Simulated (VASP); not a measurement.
# MoRu (P-6m2) in VASP: further runs, part 2 of 2

VASP 6.6.1. Earlier steps stand in the parts before.

### Step 4. Single point, PBEsol

This run uses another cell than the first one, of 14.07 Å³/atom, 0.985 times its volume.

INCAR

```
SYSTEM = MoRu
PREC = Accurate
ENCUT = 500
EDIFF = 1E-6
ISMEAR = -1
SIGMA = 0.05
LREAL = .False.
LASPH = .True.
NELM = 120
ALGO = Normal
ISIF = 2
LWAVE = .False.
LCHARG = .True.
GGA = PS
LELF = .True.
LVHAR = .True.
NBANDS = 21
GGA_COMPAT = .False.
```

KPOINTS

```
regular mesh
0
Gamma
  9 9 5
  0 0 0
```

POSCAR

```
MoRu
1.0
    2.7284277906      0.0000000000      0.0000000000
   -1.3642138953      2.3628877790      0.0000000000
    0.0000000000      0.0000000000      4.3658364968
Mo Ru
1 1
Direct
    0.6666666667      0.3333333333      0.0000000000
    0.3333333333      0.6666666667      0.5000000000
```

Potentials or basis: VASP PAW PBE potentials, release 64 (Mo_sv, Ru_pv).

Command:

```
$ cat potpaw_PBE.64/Mo_sv/POTCAR potpaw_PBE.64/Ru_pv/POTCAR > POTCAR
$ mpirun -np 1 vasp_std > vasp.out
```

OUTCAR:

```text
SYSTEM = MoRu
   PREC = Accurate
   ENCUT = 500
   EDIFF = 1E-6
   ISMEAR = -1
   LREAL = .False.
   LASPH = .True.
   NELM = 120
   ISIF = 2
   GGA = PS

 ion  position               nearest neighbor table
   1  0.667  0.333  0.000-   2 2.69   2 2.69   2 2.69   2 2.69   2 2.69   2 2.69
   2  0.333  0.667  0.500-   1 2.69   1 2.69   1 2.69   1 2.69   1 2.69   1 2.69

  LATTYP: Found a hexagonal cell.
 ALAT       =     2.7284277906
 C/A-ratio  =     1.6001290237

  Lattice vectors:

 A1 = (   2.7284277906,   0.0000000000,   0.0000000000)
 A2 = (  -1.3642138953,   2.3628877790,   0.0000000000)
 A3 = (   0.0000000000,   0.0000000000,   4.3658364968)

Analysis of symmetry for initial positions (statically):
=====================================================================
 Subroutine PRICEL returns:
 Original cell was already a primitive cell.

 Routine SETGRP: Setting up the symmetry group for a
 hexagonal supercell.

 Subroutine GETGRP returns: Found 12 space group operations
 (whereof 12 operations were pure point group operations)
[... 153 lines left out ...]

 number of electron      28.0000003 magnetization

 Free energy of the ion-electron system (eV)
  ---------------------------------------------------
  ext. energy  EPLUGINS =         0.00000000
  ---------------------------------------------------
  free energy    TOTEN  =       -21.80505964 eV

  energy without entropy =      -21.78864627  energy(sigma->0) =      -21.79685296

 E-fermi :  12.8993     XC(G=0): -14.0873

 val. band max:       12.8791050158   @ k =   0.3333  -0.0000   0.2000
 cond. band min:      12.9149180917   @ k =   0.3333   0.3333   0.0000
 fundamental gap:      0.0358130758
 Fermi energy:        12.8993335782

 k-point     1 :       0.0000    0.0000    0.0000
  band No.  band energies     occupation
      1     -47.8022      2.00000
      2     -29.7550      2.00000
      3     -29.3817      2.00000
      4     -29.3817      2.00000
      5     -21.9351      2.00000
      6     -21.1397      2.00000
[... 565 lines left out ...]
     20      21.9122      0.00000
     21      23.6280      0.00000

 [... further k-points ...]
[... 5 lines left out ...]
  --------------------------------------------------------------------------------------
  -------------------------------------------------------------------------------------
  Total        0.8135668      0.8135668      1.2284321      0.0000000      0.0000000      0.0000000
  in kB       46.3106415     46.3106415     69.9260065      0.0000000      0.0000000      0.0000000
  external PRESSURE =      54.1824298 kB  Pullay stress =       0.0000000 kB

 VOLUME and BASIS-vectors are now :
 -----------------------------------------------------------------------------
  energy-cutoff  :      500.00
  volume of cell :       28.15
      direct lattice vectors                 reciprocal lattice vectors
     2.728427791  0.000000000  0.000000000     0.366511441  0.211605479  0.000000000
    -1.364213895  2.362887779  0.000000000     0.000000000  0.423210958  0.000000000
     0.000000000  0.000000000  4.365836497     0.000000000  0.000000000  0.229051180

 POSITION                                       TOTAL-FORCE (eV/Angst)
 -----------------------------------------------------------------------------------
      1.36421      0.78763      0.00000         0.000000      0.000000      0.000000
     -0.00000      1.57526      2.18292         0.000000      0.000000      0.000000
 -----------------------------------------------------------------------------------
    total drift:                               -0.000000      0.000000     -0.000000

  FREE ENERGIE OF THE ION-ELECTRON SYSTEM (eV)
  ---------------------------------------------------
  free  energy   TOTEN  =       -21.8050596422 eV

  energy  without entropy=      -21.7886462705  energy(sigma->0) =      -21.79685296
```

OSZICAR:

```text
N       E                     dE             d eps       ncg     rms          rms(c)
DAV:   1     0.289451829756E+03    0.28945E+03   -0.17306E+04  1512   0.141E+03
DAV:   2    -0.169096874185E+02   -0.30636E+03   -0.29834E+03  1617   0.448E+02
DAV:   3    -0.232033915508E+02   -0.62937E+01   -0.62440E+01  1742   0.692E+01
DAV:   4    -0.232418381671E+02   -0.38447E-01   -0.38406E-01  1820   0.536E+00
DAV:   5    -0.232424037257E+02   -0.56556E-03   -0.56421E-03  1738   0.571E-01    0.224E+01
DAV:   6    -0.221256452203E+02    0.11168E+01   -0.43698E+00  1812   0.173E+01    0.777E+00
DAV:   7    -0.225518014703E+02   -0.42616E+00   -0.77796E+00  1647   0.148E+01    0.715E+00
DAV:   8    -0.218104682839E+02    0.74133E+00   -0.38180E+00  1695   0.108E+01    0.883E-01
DAV:   9    -0.218066788116E+02    0.37895E-02   -0.41634E-02  1702   0.145E+00    0.434E-01
DAV:  10    -0.218051248532E+02    0.15540E-02   -0.23496E-03  1727   0.383E-01    0.184E-01
DAV:  11    -0.218050617259E+02    0.63127E-04   -0.45322E-04  1652   0.149E-01    0.271E-02
DAV:  12    -0.218050604045E+02    0.13214E-05   -0.14649E-05  1732   0.322E-02    0.954E-03
DAV:  13    -0.218050596422E+02    0.76230E-06   -0.44859E-06  1632   0.156E-02
   1 F= -.21805060E+02 E0= -.21796853E+02  d E =-.164134E-01
```

Run time: 8.6 s. Hardware: 1 thread of AMD EPYC 9R45 (Zen 5), shared host; peak memory 0.12 GiB.

What came out:

| Property | Result |
| --- | --- |
| Free energy | -21.8051 eV |
| Pressure | 5.4 GPa |
| Band gap on the k mesh | zero (band 14 reaches 13.98 eV, above the bottom of band 15 at 11.65 eV) |

Stress tensor (GPa, compression positive):
```
4.63 0.00 0.00
0.00 4.63 0.00
0.00 0.00 6.99
```

Levels at points of the mesh, in eV from the Fermi level:
```tsv
k point	band 10	band 11	band 12	band 13	band 14	band 15	band 16	band 17	band 18	band 19
(0.00, 0.00, 0.00)	-2.10	-2.10	-1.58	-0.55	-0.55	-0.47	-0.47	1.70	3.01	3.01
```

Caveat: the PAW data sets were made with another functional, which shifts forces and pressure a little.

### Step 5. Single point, PBEsol

INCAR

```
SYSTEM = MoRu
PREC = Accurate
ENCUT = 500
EDIFF = 1E-6
ISMEAR = -1
SIGMA = 0.05
LREAL = .FALSE.
LASPH = .TRUE.
NELM = 120
ALGO = Normal
ISIF = 2
LWAVE = .FALSE.
LCHARG = .TRUE.
GGA = PS
LELF = .TRUE.
LVHAR = .TRUE.
NBANDS = 21
GGA_COMPAT = .FALSE.
```

KPOINTS

```
regular mesh
0
G
  9 9 5
  0 0 0
```

POSCAR

```
MoRu
1.0
    2.7422079626      0.0000000000      0.0000000000
   -1.3711039813      2.3748217581      0.0000000000
    0.0000000000      0.0000000000      4.3878865501
Mo Ru
1 1
Direct
    0.6666666667      0.3333333333      0.0000000000
    0.3333333333      0.6666666667      0.5000000000
```

Potentials or basis: VASP PAW PBE potentials, release 64 (Mo_sv, Ru_pv).

Command:

```
$ cat potpaw_PBE.64/Mo_sv/POTCAR potpaw_PBE.64/Ru_pv/POTCAR > POTCAR
$ mpirun -np 1 vasp_std > vasp.out
```

OUTCAR:

```text
SYSTEM = MoRu
   PREC = Accurate
   ENCUT = 500
   EDIFF = 1E-6
   ISMEAR = -1
   LREAL = .FALSE.
   LASPH = .TRUE.
   NELM = 120
   ISIF = 2
   GGA = PS

 ion  position               nearest neighbor table
   1  0.667  0.333  0.000-   2 2.71   2 2.71   2 2.71   2 2.71   2 2.71   2 2.71
   2  0.333  0.667  0.500-   1 2.71   1 2.71   1 2.71   1 2.71   1 2.71   1 2.71

  LATTYP: Found a hexagonal cell.
 ALAT       =     2.7422079626
 C/A-ratio  =     1.6001290237

  Lattice vectors:

 A1 = (   2.7422079626,   0.0000000000,   0.0000000000)
 A2 = (  -1.3711039813,   2.3748217581,   0.0000000000)
 A3 = (   0.0000000000,   0.0000000000,   4.3878865501)

Analysis of symmetry for initial positions (statically):
=====================================================================
 Subroutine PRICEL returns:
 Original cell was already a primitive cell.

 Routine SETGRP: Setting up the symmetry group for a
 hexagonal supercell.

 Subroutine GETGRP returns: Found 12 space group operations
 (whereof 12 operations were pure point group operations)
 out of a pool of 24 trial point group operations.

The static configuration has the point symmetry D_3h.

Analysis of symmetry for dynamics (positions and initial velocities):
=====================================================================
 Subroutine PRICEL returns:
 Original cell was already a primitive cell.

 Routine SETGRP: Setting up the symmetry group for a
 hexagonal supercell.

 Subroutine GETGRP returns: Found 12 space group operations
 (whereof 12 operations were pure point group operations)
 out of a pool of 24 trial point group operations.

The dynamic configuration has the point symmetry D_3h.

 Subroutine INISYM returns: Found 12 space group operations
 (whereof 12 operations are pure point group operations),
 and found     1 'primitive' translations

----------------------------------------------------------------------------------------

                                     Primitive cell

  volume of cell :      28.5750

  direct lattice vectors                    reciprocal lattice vectors
     2.742207963  0.000000000  0.000000000     0.364669643  0.210542117  0.000000000
    -1.371103981  2.374821758  0.000000000     0.000000000  0.421084234  0.000000000
     0.000000000  0.000000000  4.387886550     0.000000000  0.000000000  0.227900149

  length of vectors
     2.742207963  2.742207963  4.387886550     0.421084234  0.421084234  0.227900149

  position of ions in fractional coordinates (direct lattice)
     0.666666667  0.333333333  0.000000000
     0.333333333  0.666666667  0.500000000

  ion indices of the primitive-cell ions
   primitive index   ion index
                 1           1
                 2           2

----------------------------------------------------------------------------------------

 KPOINTS: regular mesh

Automatic generation of k-mesh.
 Grid dimensions read from file:
 generate k-points for:    9    9    5

 Generating k-lattice:

  Cartesian coordinates                     Fractional coordinates (reciprocal lattice)
     0.040518849  0.023393569  0.000000000     0.111111111  0.000000000  0.000000000
     0.000000000  0.046787137  0.000000000     0.000000000  0.111111111  0.000000000
     0.000000000  0.000000000  0.045580030     0.000000000  0.000000000  0.200000000

  Length of vectors
     0.046787137  0.046787137  0.045580030

  Shift w.r.t. Gamma in fractional coordinates (k-lattice)
     0.000000000  0.000000000  0.000000000

 Subroutine IBZKPT returns following result:
 ===========================================

 Found     36 irreducible k-points:

 Following reciprocal coordinates:
            Coordinates               Weight
  0.000000  0.000000  0.000000      1.000000
  0.111111  0.000000  0.000000      6.000000
  0.222222  0.000000  0.000000      6.000000
  0.333333 -0.000000  0.000000      6.000000
  0.444444  0.000000  0.000000      6.000000
  0.111111  0.111111  0.000000      6.000000
[... 16 lines left out ...]
  0.333333  0.222222  0.200000     24.000000
  0.333333  0.333333  0.200000      4.000000
 [... further k-points ...]
   k-points           NKPTS =     36   k-points in BZ     NKDIM =     36   number of bands    NBANDS=     21
   number of dos      NEDOS =    301   number of ions     NIONS =      2
   total plane-waves  NPLWV =  12800
   dimension x,y,z NGX =    20 NGY =   20 NGZ =   32
   dimension x,y,z NGXF=    40 NGYF=   40 NGZF=   64
   ions per type =               1   1
   NGX,Y,Z   is equivalent  to a cutoff of  12.12, 12.12, 12.12 a.u.
   NGXF,Y,Z  is equivalent  to a cutoff of  24.25, 24.25, 24.25 a.u.
 SYSTEM =  MoRu
   PREC   = accura    normal or accurate (medium, high low for compatibility)
   ISTART =      0    job   : 0-new  1-cont  2-samecut
   ICHARG =      2    charge: 1-file 2-atom 10-const
   ISPIN  =      1    spin polarized calculation?
   LNONCOLLINEAR =      F non collinear calculations
   LSORBIT =      F    spin-orbit coupling
   LASPH  =      T    aspherical Exc in radial PAW
   ENCUT  =  500.0 eV  36.75 Ry    6.06 a.u.   5.00  5.00  8.00*2*pi/ulx,y,z
   NELM   =    120;   NELMIN=  2; NELMDL= -5     # of ELM steps
   EDIFF  = 0.1E-05   stopping-criterion for ELM
   LREAL  =      F    real-space projection
   EDIFFG = 0.1E-04   stopping-criterion for IOM
   NSW    =      0    number of steps for IOM
   IBRION =     -1    ionic relax: 0-MD 1-quasi-New 2-CG
   NFREE  =      0    steps in history (QN), initial steepest desc. (CG)
   ISIF   =      2    stress and relaxation
   ISYM   =      2    0-nonsym 1-usesym 2-fastsym
   POTIM  = 0.5000    time-step for ionic-motion
   TEBEG  =    0.0;   TEEND  =   0.0 temperature during run
   PSTRESS=    0.0 pullay stress
   NELECT =      28.0000    total number of electrons
   NUPDOWN=      -1.0000    fix difference up-down
   EMIN   =  10.00;   EMAX   =-10.00  energy-range for DOS
   EFERMI =   0.00;   METHOD = LEGACY
   ISMEAR =    -1;   SIGMA  =   0.05  broadening in eV -4-tet -1-fermi 0-gaus
   EFERMI_NEDOS =   21; number of points for ismear=-14 and -15
   IALGO  =     38    algorithm
   IMIX   =      4    mixing-type and parameters
     AMIX     =   0.40;   BMIX     =  1.00
     AMIX_MAG =   1.60;   BMIX_MAG =  1.00
  volume/ion in A,a.u.               =      14.29        96.42
  Fermi-wavevector in a.u.,A,eV,Ry     =   1.626043  3.072775 35.974000  2.644014
  Thomas-Fermi vector in A             =   2.719067
   LORBIT       =      0    0 simple, 1 ext, 2 COOP (PROOUT), +10 PAW based schemes
   GGA     = PS    functional components
   LHFCALC =     F    Hartree Fock is set to
   AEXX    =    0.0000 exact exchange contribution
   IVDW    =     0    specifies the selected vdW correction
   LEPSILON=     F    determine dielectric tensor
   LRPA    =     F    only Hartree local field effects (RPA)
 non-spin polarized calculation
  energy-cutoff  :      500.00
  volume of cell :       28.58
 maximum number of plane-waves:       744
 NGX is ok and might be reduce to    20
   NGX =  9   NGY =  9   NGZ = 17

 number of electron      27.9999998 magnetization

 Free energy of the ion-electron system (eV)
  ---------------------------------------------------
  ext. energy  EPLUGINS =         0.00000000
  ---------------------------------------------------
  free energy    TOTEN  =       -21.81327166 eV

  energy without entropy =      -21.79679810  energy(sigma->0) =      -21.80503488

 E-fermi :  12.6370     XC(G=0): -13.9973

 val. band max:       12.6093667745   @ k =   0.1111   0.0000   0.0000
 cond. band min:      12.6510128406   @ k =   0.3333   0.3333   0.0000
 fundamental gap:      0.0416460661
 Fermi energy:        12.6369607054

 k-point     1 :       0.0000    0.0000    0.0000
  band No.  band energies     occupation
      1     -48.0699      2.00000
      2     -29.9847      2.00000
      3     -29.6394      2.00000
      4     -29.6394      2.00000
      5     -22.2015      2.00000
      6     -21.4369      2.00000
[... 13 lines left out ...]
     20      23.3677      0.00000
     21      23.8180      0.00000

 k-point     2 :       0.1111    0.0000    0.0000
  band No.  band energies     occupation
      1     -48.0450      2.00000
      2     -29.9691      2.00000
      3     -29.7184      2.00000
      4     -29.6582      2.00000
      5     -22.1860      2.00000
      6     -21.6024      2.00000
[... 13 lines left out ...]
     20      23.3668      0.00000
     21      23.7559      0.00000
[... 487 lines left out ...]
      5     -22.5638      2.00000
      6     -22.0772      2.00000
[... 13 lines left out ...]
     20      23.3624      0.00000
     21      23.5415      0.00000

 k-point    24 :       0.3333    0.3333    0.2000
  band No.  band energies     occupation
      1     -47.8250      2.00000
      2     -30.1060      2.00000
      3     -30.0993      2.00000
      4     -29.8390      2.00000
      5     -22.3742      2.00000
      6     -22.3674      2.00000
[... 13 lines left out ...]
     20      21.5092      0.00000
     21      23.3772      0.00000

 [... further k-points ...]
[... 5 lines left out ...]
  --------------------------------------------------------------------------------------
  -------------------------------------------------------------------------------------
  Total       -0.0173915     -0.0173915      0.3736025      0.0000000      0.0000000     -0.0000000
  in kB       -0.9751265     -0.9751265     20.9475652      0.0000000      0.0000000     -0.0000000
  external PRESSURE =       6.3324374 kB  Pullay stress =       0.0000000 kB

 VOLUME and BASIS-vectors are now :
 -----------------------------------------------------------------------------
  energy-cutoff  :      500.00
  volume of cell :       28.58
      direct lattice vectors                 reciprocal lattice vectors
     2.742207963  0.000000000  0.000000000     0.364669643  0.210542117  0.000000000
    -1.371103981  2.374821758  0.000000000     0.000000000  0.421084234  0.000000000
     0.000000000  0.000000000  4.387886550     0.000000000  0.000000000  0.227900149

 POSITION                                       TOTAL-FORCE (eV/Angst)
 -----------------------------------------------------------------------------------
      1.37110      0.79161      0.00000         0.000000      0.000000      0.000000
     -0.00000      1.58321      2.19394        -0.000000      0.000000      0.000000
 -----------------------------------------------------------------------------------
    total drift:                               -0.000000      0.000000     -0.000000

  FREE ENERGIE OF THE ION-ELECTRON SYSTEM (eV)
  ---------------------------------------------------
  free  energy   TOTEN  =       -21.8132716615 eV

  energy  without entropy=      -21.7967981013  energy(sigma->0) =      -21.80503488
```

OSZICAR:

```text
N       E                     dE             d eps       ncg     rms          rms(c)
DAV:   1     0.290351642771E+03    0.29035E+03   -0.17179E+04  1512   0.141E+03
DAV:   2    -0.170152378658E+02   -0.30737E+03   -0.29927E+03  1607   0.445E+02
DAV:   3    -0.232357151524E+02   -0.62205E+01   -0.61642E+01  1752   0.685E+01
DAV:   4    -0.232735309323E+02   -0.37816E-01   -0.37795E-01  1770   0.537E+00
DAV:   5    -0.232742100190E+02   -0.67909E-03   -0.67638E-03  1764   0.625E-01    0.217E+01
DAV:   6    -0.221269547638E+02    0.11473E+01   -0.43986E+00  1792   0.173E+01    0.730E+00
DAV:   7    -0.225532024692E+02   -0.42625E+00   -0.76188E+00  1617   0.145E+01    0.709E+00
DAV:   8    -0.218183898311E+02    0.73481E+00   -0.37489E+00  1685   0.106E+01    0.902E-01
DAV:   9    -0.218148335922E+02    0.35562E-02   -0.46182E-02  1730   0.144E+00    0.429E-01
DAV:  10    -0.218133430070E+02    0.14906E-02   -0.23613E-03  1717   0.384E-01    0.176E-01
DAV:  11    -0.218132724303E+02    0.70577E-04   -0.44725E-04  1677   0.143E-01    0.257E-02
DAV:  12    -0.218132725060E+02   -0.75694E-07   -0.13393E-05  1742   0.305E-02    0.100E-02
DAV:  13    -0.218132716615E+02    0.84453E-06   -0.46328E-06  1642   0.158E-02
   1 F= -.21813272E+02 E0= -.21805035E+02  d E =-.164736E-01
```

stdout:

```text
POSCAR found type information on POSCAR MoRu
 POSCAR found :  2 types and       2 ions
 scaLAPACK will be used
 -----------------------------------------------------------------------------
|                                                                             |
|                                                                             |
|     You enforced a specific xc type in the INCAR file but a different       |
|     I HOPE YOU KNOW WHAT YOU ARE DOING!                                     |
|                                                                             |
 -----------------------------------------------------------------------------

 LDA part: xc-table for (Slater+PW92), standard interpolation
 POSCAR, INCAR and KPOINTS ok, starting setup
 FFT: planning ... GRIDC
 FFT: planning ... GRID_SOFT
 FFT: planning ... GRID
 WAVECAR not read
 entering main loop
```

Run time: 8.7 s. Hardware: 1 thread of AMD EPYC 9R45 (Zen 5), shared host; peak memory 0.12 GiB.

What came out:

```
Free energy            : -21.8133 eV
Pressure               : 0.6 GPa
Band gap on the k mesh : zero (band 14 reaches 13.70 eV, above the bottom of band 15 at 11.40 eV)
```

Caveat: the PAW data sets were made with another functional, which shifts forces and pressure a little.

### Step 6. Overview

| cell | k mesh | gap on the mesh (eV) | pressure (GPa) |
| --- | --- | --- | --- |
| a = 2.742, b = 2.742, c = 4.388 Å, angles 90.0, 90.0, 120.0°, 2 atoms | 8 × 8 × 5 | none | 0.3 |
| a = 2.756, b = 2.756, c = 4.410 Å, angles 90.0, 90.0, 120.0°, 2 atoms | 8 × 8 × 5 | none | -4.1 |
| a = 2.728, b = 2.728, c = 4.366 Å, angles 90.0, 90.0, 120.0°, 2 atoms | 9 × 9 × 5 | none | 5.4 |
| a = 2.742, b = 2.742, c = 4.388 Å, angles 90.0, 90.0, 120.0°, 2 atoms | 9 × 9 × 5 | none | 0.6 |

Alike in all rows: task single point; level PBEsol; potentials or basis VASP PAW PBE potentials, release 64 (Mo_sv, Ru_pv); no spin polarisation; cutoff (eV) 500; smearing fermi-dirac 0.05 eV.

Caveats: the PAW data sets were made with another functional, which shifts forces and pressure a little.

Total energies depend on the potentials used, so only differences within one code and one set of settings carry meaning.
